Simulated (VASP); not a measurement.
# Te2Mo (P6_3/mmc) in VASP: single point with PBE+D3(BJ)

Aim: the single point of Te2Mo with PBE+D3(BJ).

Program: VASP 6.6.1. These are calculated values, not measurements. Logs are shortened: lines on timing, memory, paths and dates and some standing lists are left out, and cuts for length are marked.

**The experiment to reproduce.**

From “Broadband infrared study of pressure-tunable Fano resonance and metallization transition in 2H-MoTe2”, 2022, pmc:9569381, for a bulk crystal of Te2Mo at 300 K: band gap 0.88 ± 0.05 eV (indirect).

The results are compared with them further down.

### 1 The cell of the first run

Symmetry: P6_3/mmc, No. 194, hexagonal system. The conventional cell has a = 3.496 Å, b = 3.496 Å, c = 13.703 Å, α = 90.00°, β = 90.00°, γ = 120.00°. Te (site symmetry 3m) has 3 Mo at 2.72 Å and 10 Te at 3.50 to 3.80 Å within 3.8 Å. Mo (site symmetry -6m2) has 6 Te at 2.72 Å and 6 Mo at 3.50 Å within 3.6 Å.

### 2 Single point, PBE+D3(BJ)

The input, INCAR:

```
SYSTEM = Te2Mo
PREC = Accurate
ENCUT = 500
EDIFF = 1E-6
ISMEAR = 0
SIGMA = 0.02
LREAL = .False.
LASPH = .True.
NELM = 120
ALGO = Normal
ISIF = 2
LWAVE = .False.
LCHARG = .True.
GGA = PE
IVDW = 12
LELF = .True.
LVHAR = .True.
NBANDS = 35
GGA_COMPAT = .False.
```

The input, KPOINTS:

```
regular mesh
0
Gamma
  9 9 2
  0 0 0
```

The input, POSCAR:

```
Te2Mo
1.0
    3.4964857432      0.0000000000      0.0000000000
   -1.7482428716      3.0280454776      0.0000000000
    0.0000000000      0.0000000000     13.7031983882
Te Mo
4 2
Direct
    0.3333333333      0.6666666667      0.6173688256
    0.6666666667      0.3333333333      0.1173688256
    0.3333333333      0.6666666667      0.8826311744
    0.6666666667      0.3333333333      0.3826311744
    0.3333333333      0.6666666667      0.2500000000
    0.6666666667      0.3333333333      0.7500000000
```

Potentials or basis: VASP PAW PBE potentials, release 64 (Te, Mo_sv).

Started as:

```
$ cat potpaw_PBE.64/Te/POTCAR potpaw_PBE.64/Mo_sv/POTCAR > POTCAR
$ mpirun -np 1 vasp_std > vasp.out
```

OUTCAR:

```text
SYSTEM = Te2Mo
   PREC = Accurate
   ENCUT = 500
   EDIFF = 1E-6
   ISMEAR = 0
   LREAL = .False.
   LASPH = .True.
   NELM = 120
   ISIF = 2
   GGA = PE
   IVDW = 12
 IVDW          = 12

 ion  position               nearest neighbor table
   1  0.333  0.667  0.617-   6 2.72   6 2.72   6 2.72   3 3.63
   2  0.667  0.333  0.117-   5 2.72   5 2.72   5 2.72   4 3.63
   3  0.333  0.667  0.883-   6 2.72   6 2.72   6 2.72   1 3.63
   4  0.667  0.333  0.383-   5 2.72   5 2.72   5 2.72   2 3.63
   5  0.333  0.667  0.250-   2 2.72   4 2.72   2 2.72   4 2.72   2 2.72   4 2.72
   6  0.667  0.333  0.750-   1 2.72   3 2.72   1 2.72   3 2.72   1 2.72   3 2.72

  LATTYP: Found a hexagonal cell.
 ALAT       =     3.4964857432
 C/A-ratio  =     3.9191346382

  Lattice vectors:

 A1 = (   3.4964857432,   0.0000000000,   0.0000000000)
 A2 = (  -1.7482428716,   3.0280454776,   0.0000000000)
 A3 = (   0.0000000000,   0.0000000000,  13.7031983882)

Analysis of symmetry for initial positions (statically):
=====================================================================
 Subroutine PRICEL returns:
 Original cell was already a primitive cell.

 Routine SETGRP: Setting up the symmetry group for a
 hexagonal supercell.

 Subroutine GETGRP returns: Found 24 space group operations
 (whereof 12 operations were pure point group operations)
 out of a pool of 24 trial point group operations.

The static configuration has the point symmetry D_3d.
 The point group associated with its full space group is D_6h.

Analysis of symmetry for dynamics (positions and initial velocities):
=====================================================================
 Subroutine PRICEL returns:
 Original cell was already a primitive cell.

 Routine SETGRP: Setting up the symmetry group for a
 hexagonal supercell.

 Subroutine GETGRP returns: Found 24 space group operations
 (whereof 12 operations were pure point group operations)
 out of a pool of 24 trial point group operations.

The dynamic configuration has the point symmetry D_3d.
 The point group associated with its full space group is D_6h.

 Subroutine INISYM returns: Found 24 space group operations
 (whereof 12 operations are pure point group operations),
 and found     1 'primitive' translations

----------------------------------------------------------------------------------------

                                     Primitive cell

  volume of cell :     145.0829

  direct lattice vectors                    reciprocal lattice vectors
     3.496485743  0.000000000  0.000000000     0.286001452  0.165123015  0.000000000
    -1.748242872  3.028045478  0.000000000     0.000000000  0.330246031  0.000000000
     0.000000000  0.000000000 13.703198388     0.000000000  0.000000000  0.072975664

  length of vectors
     3.496485743  3.496485743 13.703198388     0.330246031  0.330246031  0.072975664

  position of ions in fractional coordinates (direct lattice)
     0.333333333  0.666666667  0.617368826
     0.666666667  0.333333333  0.117368826
     0.333333333  0.666666667  0.882631174
     0.666666667  0.333333333  0.382631174
     0.333333333  0.666666667  0.250000000
     0.666666667  0.333333333  0.750000000

  ion indices of the primitive-cell ions
   primitive index   ion index
                 1           1
                 2           2
                 3           3
                 4           4
                 5           5
                 6           6

----------------------------------------------------------------------------------------

 KPOINTS: regular mesh

Automatic generation of k-mesh.
 Grid dimensions read from file:
 generate k-points for:    9    9    2

 Generating k-lattice:

  Cartesian coordinates                     Fractional coordinates (reciprocal lattice)
     0.031777939  0.018347002  0.000000000     0.111111111  0.000000000  0.000000000
     0.000000000  0.036694003  0.000000000     0.000000000  0.111111111  0.000000000
     0.000000000  0.000000000  0.036487832     0.000000000  0.000000000  0.500000000

  Length of vectors
     0.036694003  0.036694003  0.036487832

  Shift w.r.t. Gamma in fractional coordinates (k-lattice)
     0.000000000  0.000000000  0.000000000

 Subroutine IBZKPT returns following result:
 ===========================================

 Found     24 irreducible k-points:

 Following reciprocal coordinates:
            Coordinates               Weight
  0.000000  0.000000  0.000000      1.000000
  0.111111  0.000000  0.000000      6.000000
  0.222222  0.000000  0.000000      6.000000
  0.333333 -0.000000  0.000000      6.000000
  0.444444  0.000000  0.000000      6.000000
  0.111111  0.111111  0.000000      6.000000
[... 16 lines left out ...]
  0.333333  0.222222  0.500000     12.000000
  0.333333  0.333333  0.500000      2.000000
   k-points           NKPTS =     24   k-points in BZ     NKDIM =     24   number of bands    NBANDS=     35
   number of dos      NEDOS =    301   number of ions     NIONS =      6
   total plane-waves  NPLWV =  78400
   dimension x,y,z NGX =    28 NGY =   28 NGZ =  100
   dimension x,y,z NGXF=    56 NGYF=   56 NGZF=  200
   ions per type =               4   2
   NGX,Y,Z   is equivalent  to a cutoff of  13.31, 13.31, 12.13 a.u.
   NGXF,Y,Z  is equivalent  to a cutoff of  26.63, 26.63, 24.26 a.u.
 SYSTEM =  Te2Mo
   PREC   = accura    normal or accurate (medium, high low for compatibility)
   ISTART =      0    job   : 0-new  1-cont  2-samecut
   ICHARG =      2    charge: 1-file 2-atom 10-const
   ISPIN  =      1    spin polarized calculation?
   LNONCOLLINEAR =      F non collinear calculations
   LSORBIT =      F    spin-orbit coupling
   LASPH  =      T    aspherical Exc in radial PAW
   ENCUT  =  500.0 eV  36.75 Ry    6.06 a.u.   6.37  6.37 24.98*2*pi/ulx,y,z
   NELM   =    120;   NELMIN=  2; NELMDL= -5     # of ELM steps
   EDIFF  = 0.1E-05   stopping-criterion for ELM
   LREAL  =      F    real-space projection
   EDIFFG = 0.1E-04   stopping-criterion for IOM
   NSW    =      0    number of steps for IOM
   IBRION =     -1    ionic relax: 0-MD 1-quasi-New 2-CG
   NFREE  =      0    steps in history (QN), initial steepest desc. (CG)
   ISIF   =      2    stress and relaxation
   ISYM   =      2    0-nonsym 1-usesym 2-fastsym
   POTIM  = 0.5000    time-step for ionic-motion
   TEBEG  =    0.0;   TEEND  =   0.0 temperature during run
   PSTRESS=    0.0 pullay stress
   NELECT =      52.0000    total number of electrons
   NUPDOWN=      -1.0000    fix difference up-down
   EMIN   =  10.00;   EMAX   =-10.00  energy-range for DOS
   EFERMI =   0.00;   METHOD = LEGACY
   ISMEAR =     0;   SIGMA  =   0.02  broadening in eV -4-tet -1-fermi 0-gaus
   EFERMI_NEDOS =   21; number of points for ismear=-14 and -15
   IALGO  =     38    algorithm
   IMIX   =      4    mixing-type and parameters
     AMIX     =   0.40;   BMIX     =  1.00
     AMIX_MAG =   1.60;   BMIX_MAG =  1.00
  volume/ion in A,a.u.               =      24.18       163.18
  Fermi-wavevector in a.u.,A,eV,Ry     =   1.162886  2.197536 18.399220  1.352304
  Thomas-Fermi vector in A             =   2.299442
   LORBIT       =      0    0 simple, 1 ext, 2 COOP (PROOUT), +10 PAW based schemes
   GGA     = PE    functional components
   LHFCALC =     F    Hartree Fock is set to
   AEXX    =    0.0000 exact exchange contribution
   IVDW    =    12    specifies the selected vdW correction
   LEPSILON=     F    determine dielectric tensor
   LRPA    =     F    only Hartree local field effects (RPA)
 non-spin polarized calculation
 Gauss-broadening in eV      SIGMA  =   0.02
  energy-cutoff  :      500.00
  volume of cell :      145.08
 maximum number of plane-waves:      3719
 NGX is ok and might be reduce to    28
   NGX = 13   NGY = 13   NGZ = 49

 number of electron      51.9999997 magnetization

 Free energy of the ion-electron system (eV)
  ---------------------------------------------------
  ext. energy  EPLUGINS =         0.00000000
  ---------------------------------------------------
  free energy    TOTEN  =       -35.90730317 eV

  energy without entropy =      -35.90730317  energy(sigma->0) =      -35.90730317

 E-fermi :   8.7206     XC(G=0): -10.6397

 val. band max:        8.6273743590   @ k =   0.0000   0.0000   0.0000
 cond. band min:       9.2962542622   @ k =   0.2222   0.2222   0.0000
 fundamental gap:      0.6688799032
 Fermi energy:         8.7205917449

 k-point     1 :       0.0000    0.0000    0.0000
  band No.  band energies     occupation
      1     -52.2251      2.00000
      2     -52.2251      2.00000
      3     -26.4022      2.00000
      4     -26.4021      2.00000
      5     -26.2608      2.00000
      6     -26.2608      2.00000
[... 27 lines left out ...]
     34      12.0391      0.00000
     35      14.4574      0.00000

 k-point     2 :       0.1111    0.0000    0.0000
  band No.  band energies     occupation
      1     -52.2239      2.00000
      2     -52.2239      2.00000
      3     -26.3986      2.00000
      4     -26.3986      2.00000
      5     -26.2772      2.00000
      6     -26.2772      2.00000
[... 27 lines left out ...]
     34      11.8829      0.00000
     35      15.0673      0.00000

 k-point     3 :       0.2222    0.0000    0.0000
  band No.  band energies     occupation
      1     -52.2207      2.00000
      2     -52.2207      2.00000
      3     -26.3895      2.00000
      4     -26.3895      2.00000
      5     -26.3183      2.00000
      6     -26.3183      2.00000
[... 27 lines left out ...]
     34      12.2087      0.00000
     35      14.8769      0.00000

 k-point     4 :       0.3333   -0.0000    0.0000
  band No.  band energies     occupation
      1     -52.2171      2.00000
      2     -52.2171      2.00000
      3     -26.3792      2.00000
      4     -26.3791      2.00000
      5     -26.3647      2.00000
      6     -26.3647      2.00000
[... 27 lines left out ...]
     34      12.4158      0.00000
     35      13.5351      0.00000

 k-point     5 :       0.4444    0.0000    0.0000
  band No.  band energies     occupation
      1     -52.2148      2.00000
      2     -52.2148      2.00000
      3     -26.3947      2.00000
      4     -26.3947      2.00000
      5     -26.3724      2.00000
      6     -26.3724      2.00000
[... 638 lines left out ...]
 k-point    22 :       0.2222    0.2222    0.5000
  band No.  band energies     occupation
      1     -52.2156      2.00000
      2     -52.2156      2.00000
      3     -26.3746      2.00000
      4     -26.3746      2.00000
      5     -26.3675      2.00000
      6     -26.3675      2.00000
[... 27 lines left out ...]
     34      12.1735      0.00000
     35      14.3233      0.00000

 k-point    23 :       0.3333    0.2222    0.5000
  band No.  band energies     occupation
      1     -52.2138      2.00000
      2     -52.2138      2.00000
      3     -26.3784      2.00000
      4     -26.3784      2.00000
      5     -26.3694      2.00000
      6     -26.3694      2.00000
[... 27 lines left out ...]
     34      12.1814      0.00000
     35      13.6799      0.00000

 k-point    24 :       0.3333    0.3333    0.5000
  band No.  band energies     occupation
      1     -52.2131      2.00000
      2     -52.2131      2.00000
      3     -26.3677      2.00000
      4     -26.3677      2.00000
      5     -26.3654      2.00000
      6     -26.3654      2.00000
[... 27 lines left out ...]
     34      12.1902      0.00000
     35      13.5930      0.00000

------------------------ aborting loop because EDIFF is reached ----------------------------------------

 Edisp (eV)   -3.32313

 E8    (eV) :    -1.5312

  FORCE on cell =-STRESS in cart. coord.  units (eV):
  Direction    XX          YY          ZZ          XY          YZ          ZX
  --------------------------------------------------------------------------------------
  -------------------------------------------------------------------------------------
  Total      -0.02330    -0.02330     0.02266     0.00000    -0.00000     0.00000
  in kB      -0.25733    -0.25733     0.25020     0.00000    -0.00000     0.00000
  external pressure =       -0.09 kB  Pullay stress =        0.00 kB

 VOLUME and BASIS-vectors are now :
 -----------------------------------------------------------------------------
  energy-cutoff  :      500.00
  volume of cell :      145.08
      direct lattice vectors                 reciprocal lattice vectors
     3.496485743  0.000000000  0.000000000     0.286001452  0.165123015  0.000000000
    -1.748242872  3.028045478  0.000000000     0.000000000  0.330246031  0.000000000
     0.000000000  0.000000000 13.703198388     0.000000000  0.000000000  0.072975664

 POSITION                                       TOTAL-FORCE (eV/Angst)
 -----------------------------------------------------------------------------------
     -0.00000      2.01870      8.45993        -0.000000     -0.000000     -0.011569
      1.74824      1.00935      1.60833        -0.000000      0.000000     -0.011569
     -0.00000      2.01870     12.09487        -0.000000      0.000000      0.011569
      1.74824      1.00935      5.24327        -0.000000     -0.000000      0.011569
     -0.00000      2.01870      3.42580         0.000000      0.000000      0.000000
      1.74824      1.00935     10.27740        -0.000000      0.000000      0.000000
 -----------------------------------------------------------------------------------
    total drift:                               -0.000000      0.000000     -0.000000

  FREE ENERGIE OF THE ION-ELECTRON SYSTEM (eV)
  ---------------------------------------------------
  free  energy   TOTEN  =       -39.2304365959 eV

  energy  without entropy=      -39.2304365959  energy(sigma->0) =      -39.23043660
```

It took 2.4 min on 1 thread of Intel Xeon 8481C, shared host; peak memory 0.32 GiB.

Results:

```
Free energy                : -39.2304 eV
Pressure                   : 0.0 GPa
Largest force              : 0.012 eV/Å
Band gap on the k mesh     : 0.67 eV (least direct gap 1.04 eV)
Dispersion energy per atom : -0.554 eV
```

Forces on the atoms (eV/Å):
```
Te   0.000  0.000 -0.012
Te   0.000  0.000 -0.012
Te   0.000  0.000  0.012
Te   0.000  0.000  0.012
Mo   0.000  0.000  0.000
Mo   0.000  0.000  0.000
```

Caveat: spin-orbit coupling is left out, which moves the levels of the heavy elements.

### 3 Against experiment

Step 2. A measured gap of Te2Mo is 0.88 eV (indirect; 300 K; quoted in “Broadband infrared study of pressure-tunable Fano resonance and metallization transition in 2H-MoTe2”, 2022, pmc:9569381); the calculated 0.67 eV misses it by -0.21 eV. Spin-orbit coupling on Mo, Te is left out. The value is that of PBE+D3(BJ) on a finite k mesh, which can miss the band edges, without temperature or zero-point motion. Semilocal functionals fall short of measured gaps as a rule.
